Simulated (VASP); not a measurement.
Consider the following.

```
SrVO3
1.0
    3.83040     0.00000     0.00000
    0.00000     3.83040     0.00000
    0.00000     0.00000     3.83040
Sr V O
1 1 3
Direct
  0.00000   0.00000   0.00000
  0.50000   0.50000   0.50000
  0.50000   0.00000   0.50000
  0.00000   0.50000   0.50000
  0.50000   0.50000   0.00000
```

Level of theory: SCAN meta-GGA, VASP's PBE PAW potentials (set 64) (plane waves; VASP). Settings: 520 eV cut-off, 8×8×8 Γ-centred mesh, first-order Methfessel-Paxton smearing of 0.10 eV, potentials Sr_sv V_sv O.

Q: Give the energy at these volumes per atom, relative to the lowest: 10.57, 10.90, 11.24, 11.58, 11.92 Å³.

A: 28.1, 6.6, 0.0, 6.2, 24.3 meV/atom. A third-order Birch-Murnaghan fit gives B0 = 207 GPa. Five points this close to the minimum don't settle B0′ here.

Measured: a 3.842 Å (computed value off by -0.3 %), as given by Samuel D. Marks et al., Physical Review Materials (2021), arXiv:2103.05797. The calculation is for a static lattice, while the measured a holds thermal and zero-point effects, which are part of the difference.

The compound is SrVO3 in the cubic perovskite structure. It was relaxed first. The run is not spin-polarised, so no magnetic state was tried.
